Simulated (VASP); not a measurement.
# Pt3Rh (Pm-3m) in VASP: single point with PBEsol

Aim: the single point of Pt3Rh with PBEsol.

Program: VASP 6.6.1. These are calculated values, not measurements. Logs are shortened: lines on timing, memory, paths and dates and some standing lists are left out, and cuts for length are marked.

### 1 The cell of the first run

It takes space group Pm-3m (No. 221, cubic). The conventional cell has a = 3.910 Å, b = 3.910 Å, c = 3.910 Å, α = 90.00°, β = 90.00°, γ = 90.00°. Within 3.6 Å of Rh (site symmetry m-3m) lie 12 Pt at 2.76 Å. Pt (site symmetry 4/mmm) has 4 Rh at 2.76 Å and 8 Pt at 2.76 Å within 3.6 Å.

### 2 Single point, PBEsol

Input file INCAR:

```
PREC     = Accurate       # precision mode
ENCUT    = 500            # plane-wave cutoff, eV
EDIFF    = 1E-6           # SCF threshold, eV
ISMEAR   = -1             # smearing method
SIGMA    = 0.15           # smearing width, eV
LREAL    = F              # projectors in reciprocal space
LASPH    = T              # aspherical terms in the spheres
NELM     = 120            # most SCF steps
ALGO     = Normal         # electronic algorithm
ISIF     = 2              # what is computed and relaxed
LWAVE    = F              # write WAVECAR
LCHARG   = F              # write CHGCAR
GGA      = PS             # functional
NBANDS   = 30             # bands
GGA_COMPAT= F
```

Input file KPOINTS:

```
regular mesh
0
Gamma
  7 7 7
```

Input file POSCAR:

```
Pt3Rh
1.0
    3.9098689900      0.0000000000      0.0000000000
    0.0000000000      3.9098689900      0.0000000000
    0.0000000000      0.0000000000      3.9098689900
Rh Pt
1 3
Direct
    0.5000000000      0.5000000000      0.5000000000
    0.5000000000      0.0000000000      0.0000000000
    0.0000000000      0.0000000000      0.5000000000
    0.0000000000      0.5000000000      0.0000000000
```

Potentials or basis: VASP PAW PBE potentials, release 64 (Rh_pv, Pt).

Started as:

```sh
> cat potpaw_PBE.64/Rh_pv/POTCAR potpaw_PBE.64/Pt/POTCAR > POTCAR
> mpirun -np 1 vasp_std > vasp.out
```

OUTCAR:

```text
PREC = Accurate
   ENCUT = 500
   EDIFF = 1E-6
   ISMEAR = -1
   LREAL = F
   LASPH = T
   NELM = 120
   ISIF = 2
   GGA = PS

 ion  position               nearest neighbor table
   1  0.500  0.500  0.500-   2 2.76   3 2.76   4 2.76   2 2.76   4 2.76   2 2.76   3 2.76   2 2.76
                             3 2.76   4 2.76   4 2.76   3 2.76
   2  0.500  0.000  0.000-   1 2.76   3 2.76   4 2.76   1 2.76   3 2.76   1 2.76   4 2.76   1 2.76
                             3 2.76   4 2.76   3 2.76   4 2.76
   3  0.000  0.000  0.500-   1 2.76   2 2.76   4 2.76   2 2.76   4 2.76   1 2.76   4 2.76   4 2.76
                             1 2.76   2 2.76   2 2.76   1 2.76
   4  0.000  0.500  0.000-   1 2.76   2 2.76   3 2.76   1 2.76   3 2.76   2 2.76   3 2.76   3 2.76
                             1 2.76   2 2.76   1 2.76   2 2.76

  LATTYP: Found a simple cubic cell.
 ALAT       =     3.9098689900

  Lattice vectors:

 A1 = (   3.9098689900,   0.0000000000,   0.0000000000)
 A2 = (   0.0000000000,   3.9098689900,   0.0000000000)
 A3 = (   0.0000000000,   0.0000000000,   3.9098689900)

Analysis of symmetry for initial positions (statically):
=====================================================================
 Subroutine PRICEL returns:
 Original cell was already a primitive cell.

 Routine SETGRP: Setting up the symmetry group for a
 simple cubic supercell.

 Subroutine GETGRP returns: Found 48 space group operations
 (whereof 48 operations were pure point group operations)
 out of a pool of 48 trial point group operations.

The static configuration has the point symmetry O_h .

Analysis of symmetry for dynamics (positions and initial velocities):
=====================================================================
 Subroutine PRICEL returns:
 Original cell was already a primitive cell.

 Routine SETGRP: Setting up the symmetry group for a
 simple cubic supercell.

 Subroutine GETGRP returns: Found 48 space group operations
 (whereof 48 operations were pure point group operations)
 out of a pool of 48 trial point group operations.

The dynamic configuration has the point symmetry O_h .

 Subroutine INISYM returns: Found 48 space group operations
 (whereof 48 operations are pure point group operations),
 and found     1 'primitive' translations

----------------------------------------------------------------------------------------

                                     Primitive cell

  volume of cell :      59.7705

  direct lattice vectors                    reciprocal lattice vectors
     3.909868990  0.000000000  0.000000000     0.255763045  0.000000000  0.000000000
     0.000000000  3.909868990  0.000000000     0.000000000  0.255763045  0.000000000
     0.000000000  0.000000000  3.909868990     0.000000000  0.000000000  0.255763045

  length of vectors
     3.909868990  3.909868990  3.909868990     0.255763045  0.255763045  0.255763045

  position of ions in fractional coordinates (direct lattice)
     0.500000000  0.500000000  0.500000000
     0.500000000  0.000000000  0.000000000
     0.000000000  0.000000000  0.500000000
     0.000000000  0.500000000  0.000000000

  ion indices of the primitive-cell ions
   primitive index   ion index
                 1           1
                 2           2
                 3           3
                 4           4

----------------------------------------------------------------------------------------

 KPOINTS: regular mesh

Automatic generation of k-mesh.
 Grid dimensions read from file:
 generate k-points for:    7    7    7

 Generating k-lattice:

  Cartesian coordinates                     Fractional coordinates (reciprocal lattice)
     0.036537578  0.000000000  0.000000000     0.142857143  0.000000000  0.000000000
     0.000000000  0.036537578  0.000000000     0.000000000  0.142857143  0.000000000
     0.000000000  0.000000000  0.036537578     0.000000000  0.000000000  0.142857143

  Length of vectors
     0.036537578  0.036537578  0.036537578

  Shift w.r.t. Gamma in fractional coordinates (k-lattice)
     0.000000000  0.000000000  0.000000000

 Subroutine IBZKPT returns following result:
 ===========================================

 Found     20 irreducible k-points:

 Following reciprocal coordinates:
            Coordinates               Weight
  0.000000  0.000000  0.000000      1.000000
  0.142857  0.000000  0.000000      6.000000
  0.285714  0.000000  0.000000      6.000000
  0.428571  0.000000  0.000000      6.000000
  0.142857  0.142857  0.000000     12.000000
  0.285714  0.142857  0.000000     24.000000
[... 12 lines left out ...]
  0.428571  0.428571  0.285714     24.000000
  0.428571  0.428571  0.428571      8.000000
   k-points           NKPTS =     20   k-points in BZ     NKDIM =     20   number of bands    NBANDS=     30
   number of dos      NEDOS =    301   number of ions     NIONS =      4
   total plane-waves  NPLWV =  27000
   dimension x,y,z NGX =    30 NGY =   30 NGZ =   30
   dimension x,y,z NGXF=    60 NGYF=   60 NGZF=   60
   ions per type =               1   3
   NGX,Y,Z   is equivalent  to a cutoff of  12.76, 12.76, 12.76 a.u.
   NGXF,Y,Z  is equivalent  to a cutoff of  25.51, 25.51, 25.51 a.u.
 SYSTEM =  unknown system
   PREC   = accura    normal or accurate (medium, high low for compatibility)
   ISTART =      0    job   : 0-new  1-cont  2-samecut
   ICHARG =      2    charge: 1-file 2-atom 10-const
   ISPIN  =      1    spin polarized calculation?
   LNONCOLLINEAR =      F non collinear calculations
   LSORBIT =      F    spin-orbit coupling
   LASPH  =      T    aspherical Exc in radial PAW
   ENCUT  =  500.0 eV  36.75 Ry    6.06 a.u.   7.13  7.13  7.13*2*pi/ulx,y,z
   NELM   =    120;   NELMIN=  2; NELMDL= -5     # of ELM steps
   EDIFF  = 0.1E-05   stopping-criterion for ELM
   LREAL  =      F    real-space projection
   EDIFFG = 0.1E-04   stopping-criterion for IOM
   NSW    =      0    number of steps for IOM
   IBRION =     -1    ionic relax: 0-MD 1-quasi-New 2-CG
   NFREE  =      0    steps in history (QN), initial steepest desc. (CG)
   ISIF   =      2    stress and relaxation
   ISYM   =      2    0-nonsym 1-usesym 2-fastsym
   POTIM  = 0.5000    time-step for ionic-motion
   TEBEG  =    0.0;   TEEND  =   0.0 temperature during run
   PSTRESS=    0.0 pullay stress
   NELECT =      45.0000    total number of electrons
   NUPDOWN=      -1.0000    fix difference up-down
   EMIN   =  10.00;   EMAX   =-10.00  energy-range for DOS
   EFERMI =   0.00;   METHOD = LEGACY
   ISMEAR =    -1;   SIGMA  =   0.15  broadening in eV -4-tet -1-fermi 0-gaus
   EFERMI_NEDOS =   21; number of points for ismear=-14 and -15
   IALGO  =     38    algorithm
   IMIX   =      4    mixing-type and parameters
     AMIX     =   0.40;   BMIX     =  1.00
     AMIX_MAG =   1.60;   BMIX_MAG =  1.00
  volume/ion in A,a.u.               =      14.94       100.84
  Fermi-wavevector in a.u.,A,eV,Ry     =   1.489304  2.814377 30.178096  2.218028
  Thomas-Fermi vector in A             =   2.602230
   LORBIT       =      0    0 simple, 1 ext, 2 COOP (PROOUT), +10 PAW based schemes
   GGA     = PS    functional components
   LHFCALC =     F    Hartree Fock is set to
   AEXX    =    0.0000 exact exchange contribution
   IVDW    =     0    specifies the selected vdW correction
   LEPSILON=     F    determine dielectric tensor
   LRPA    =     F    only Hartree local field effects (RPA)
 non-spin polarized calculation
  energy-cutoff  :      500.00
  volume of cell :       59.77
 maximum number of plane-waves:      1530
 NGX is ok and might be reduce to    30
   NGX = 15   NGY = 15   NGZ = 15

 number of electron      45.0000005 magnetization

 Free energy of the ion-electron system (eV)
  ---------------------------------------------------
  ext. energy  EPLUGINS =         0.00000000
  ---------------------------------------------------
  free energy    TOTEN  =       -29.31676976 eV

  energy without entropy =      -28.85512733  energy(sigma->0) =      -29.08594854

 E-fermi :  11.0469     XC(G=0): -13.6865

 val. band max:       11.0402914867   @ k =   0.0000   0.0000   0.0000
 cond. band min:      11.0649872019   @ k =   0.4286   0.4286   0.2857
 fundamental gap:      0.0246957152
 Fermi energy:        11.0468733468

 k-point     1 :       0.0000    0.0000    0.0000
  band No.  band energies     occupation
      1     -35.2795      2.00000
      2     -35.2795      2.00000
      3     -35.2795      2.00000
      4       1.2450      2.00000
      5       4.0556      2.00000
      6       4.2850      2.00000
[... 22 lines left out ...]
     29      19.8448      0.00000
     30      22.1762      0.00000

 k-point     2 :       0.1429    0.0000    0.0000
  band No.  band energies     occupation
      1     -35.2809      2.00000
      2     -35.2797      2.00000
      3     -35.2797      2.00000
      4       1.5136      2.00000
      5       4.2210      2.00000
      6       4.4081      2.00000
[... 22 lines left out ...]
     29      20.3960      0.00000
     30      22.4759      0.00000

 k-point     3 :       0.2857    0.0000    0.0000
  band No.  band energies     occupation
      1     -35.2842      2.00000
      2     -35.2802      2.00000
      3     -35.2802      2.00000
      4       2.2725      2.00000
      5       4.5417      2.00000
      6       4.7801      2.00000
[... 22 lines left out ...]
     29      20.0446      0.00000
     30      21.6966      0.00000

 k-point     4 :       0.4286    0.0000    0.0000
  band No.  band energies     occupation
      1     -35.2869      2.00000
      2     -35.2807      2.00000
      3     -35.2807      2.00000
      4       3.2845      2.00000
      5       4.5231      2.00000
      6       5.2436      2.00000
[... 484 lines left out ...]
     29      17.6872      0.00000
     30      20.1194      0.00000

 k-point    19 :       0.4286    0.4286    0.2857
  band No.  band energies     occupation
      1     -35.2842      2.00000
      2     -35.2837      2.00000
      3     -35.2826      2.00000
      4       4.0539      2.00000
      5       4.3520      2.00000
      6       4.4837      2.00000
[... 22 lines left out ...]
     29      18.0814      0.00000
     30      18.8391      0.00000

 k-point    20 :       0.4286    0.4286    0.4286
  band No.  band energies     occupation
      1     -35.2835      2.00000
      2     -35.2831      2.00000
      3     -35.2831      2.00000
      4       3.8986      2.00000
      5       4.0519      2.00000
      6       4.0519      2.00000
[... 22 lines left out ...]
     29      16.9092      0.00000
     30      17.6346      0.00000

------------------------ aborting loop because EDIFF is reached ----------------------------------------

  FORCE on cell =-STRESS in cart. coord.  units (eV):
  Direction    XX          YY          ZZ          XY          YZ          ZX
  --------------------------------------------------------------------------------------
  -------------------------------------------------------------------------------------
  Total       -1.8723569     -1.8723569     -1.8723569      0.0000000      0.0000000      0.0000000
  in kB      -50.1894695    -50.1894695    -50.1894695      0.0000000      0.0000000      0.0000000
  external PRESSURE =     -50.1894695 kB  Pullay stress =       0.0000000 kB

 VOLUME and BASIS-vectors are now :
 -----------------------------------------------------------------------------
  energy-cutoff  :      500.00
  volume of cell :       59.77
      direct lattice vectors                 reciprocal lattice vectors
     3.909868990  0.000000000  0.000000000     0.255763045  0.000000000  0.000000000
     0.000000000  3.909868990  0.000000000     0.000000000  0.255763045  0.000000000
     0.000000000  0.000000000  3.909868990     0.000000000  0.000000000  0.255763045

 POSITION                                       TOTAL-FORCE (eV/Angst)
 -----------------------------------------------------------------------------------
      1.95493      1.95493      1.95493         0.000000      0.000000      0.000000
      1.95493      0.00000      0.00000         0.000000      0.000000      0.000000
      0.00000      0.00000      1.95493         0.000000      0.000000      0.000000
      0.00000      1.95493      0.00000         0.000000      0.000000      0.000000
 -----------------------------------------------------------------------------------
    total drift:                                0.000000      0.000000      0.000000

  FREE ENERGIE OF THE ION-ELECTRON SYSTEM (eV)
  ---------------------------------------------------
  free  energy   TOTEN  =       -29.3167697551 eV

  energy  without entropy=      -28.8551273255  energy(sigma->0) =      -29.08594854
```

Wall time 31 s (1 thread of Intel Xeon Platinum 8488C (Sapphire Rapids), shared host); peak memory 0.18 GiB.

Results:

| Property | Result |
| --- | --- |
| Free energy | -29.3168 eV |
| Pressure | -5.0 GPa |
| Band gap on the k mesh | zero (an odd number of electrons rules out a gap without spin polarisation) |

Levels at points of the mesh, in eV from the Fermi level:
| k point | band 19 | band 20 | band 21 | band 22 | band 23 | band 24 | band 25 | band 26 |
| --- | --- | --- | --- | --- | --- | --- | --- | --- |
| (0.00, 0.00, 0.00) | 0.45 | 0.45 | 0.45 | 0.71 | 0.71 | 0.71 | 2.01 | 2.01 |

Caveat: the cell stands under tension; the PAW data sets were made with another functional, which shifts forces and pressure a little; spin-orbit coupling is left out, which moves the levels of the heavy elements.
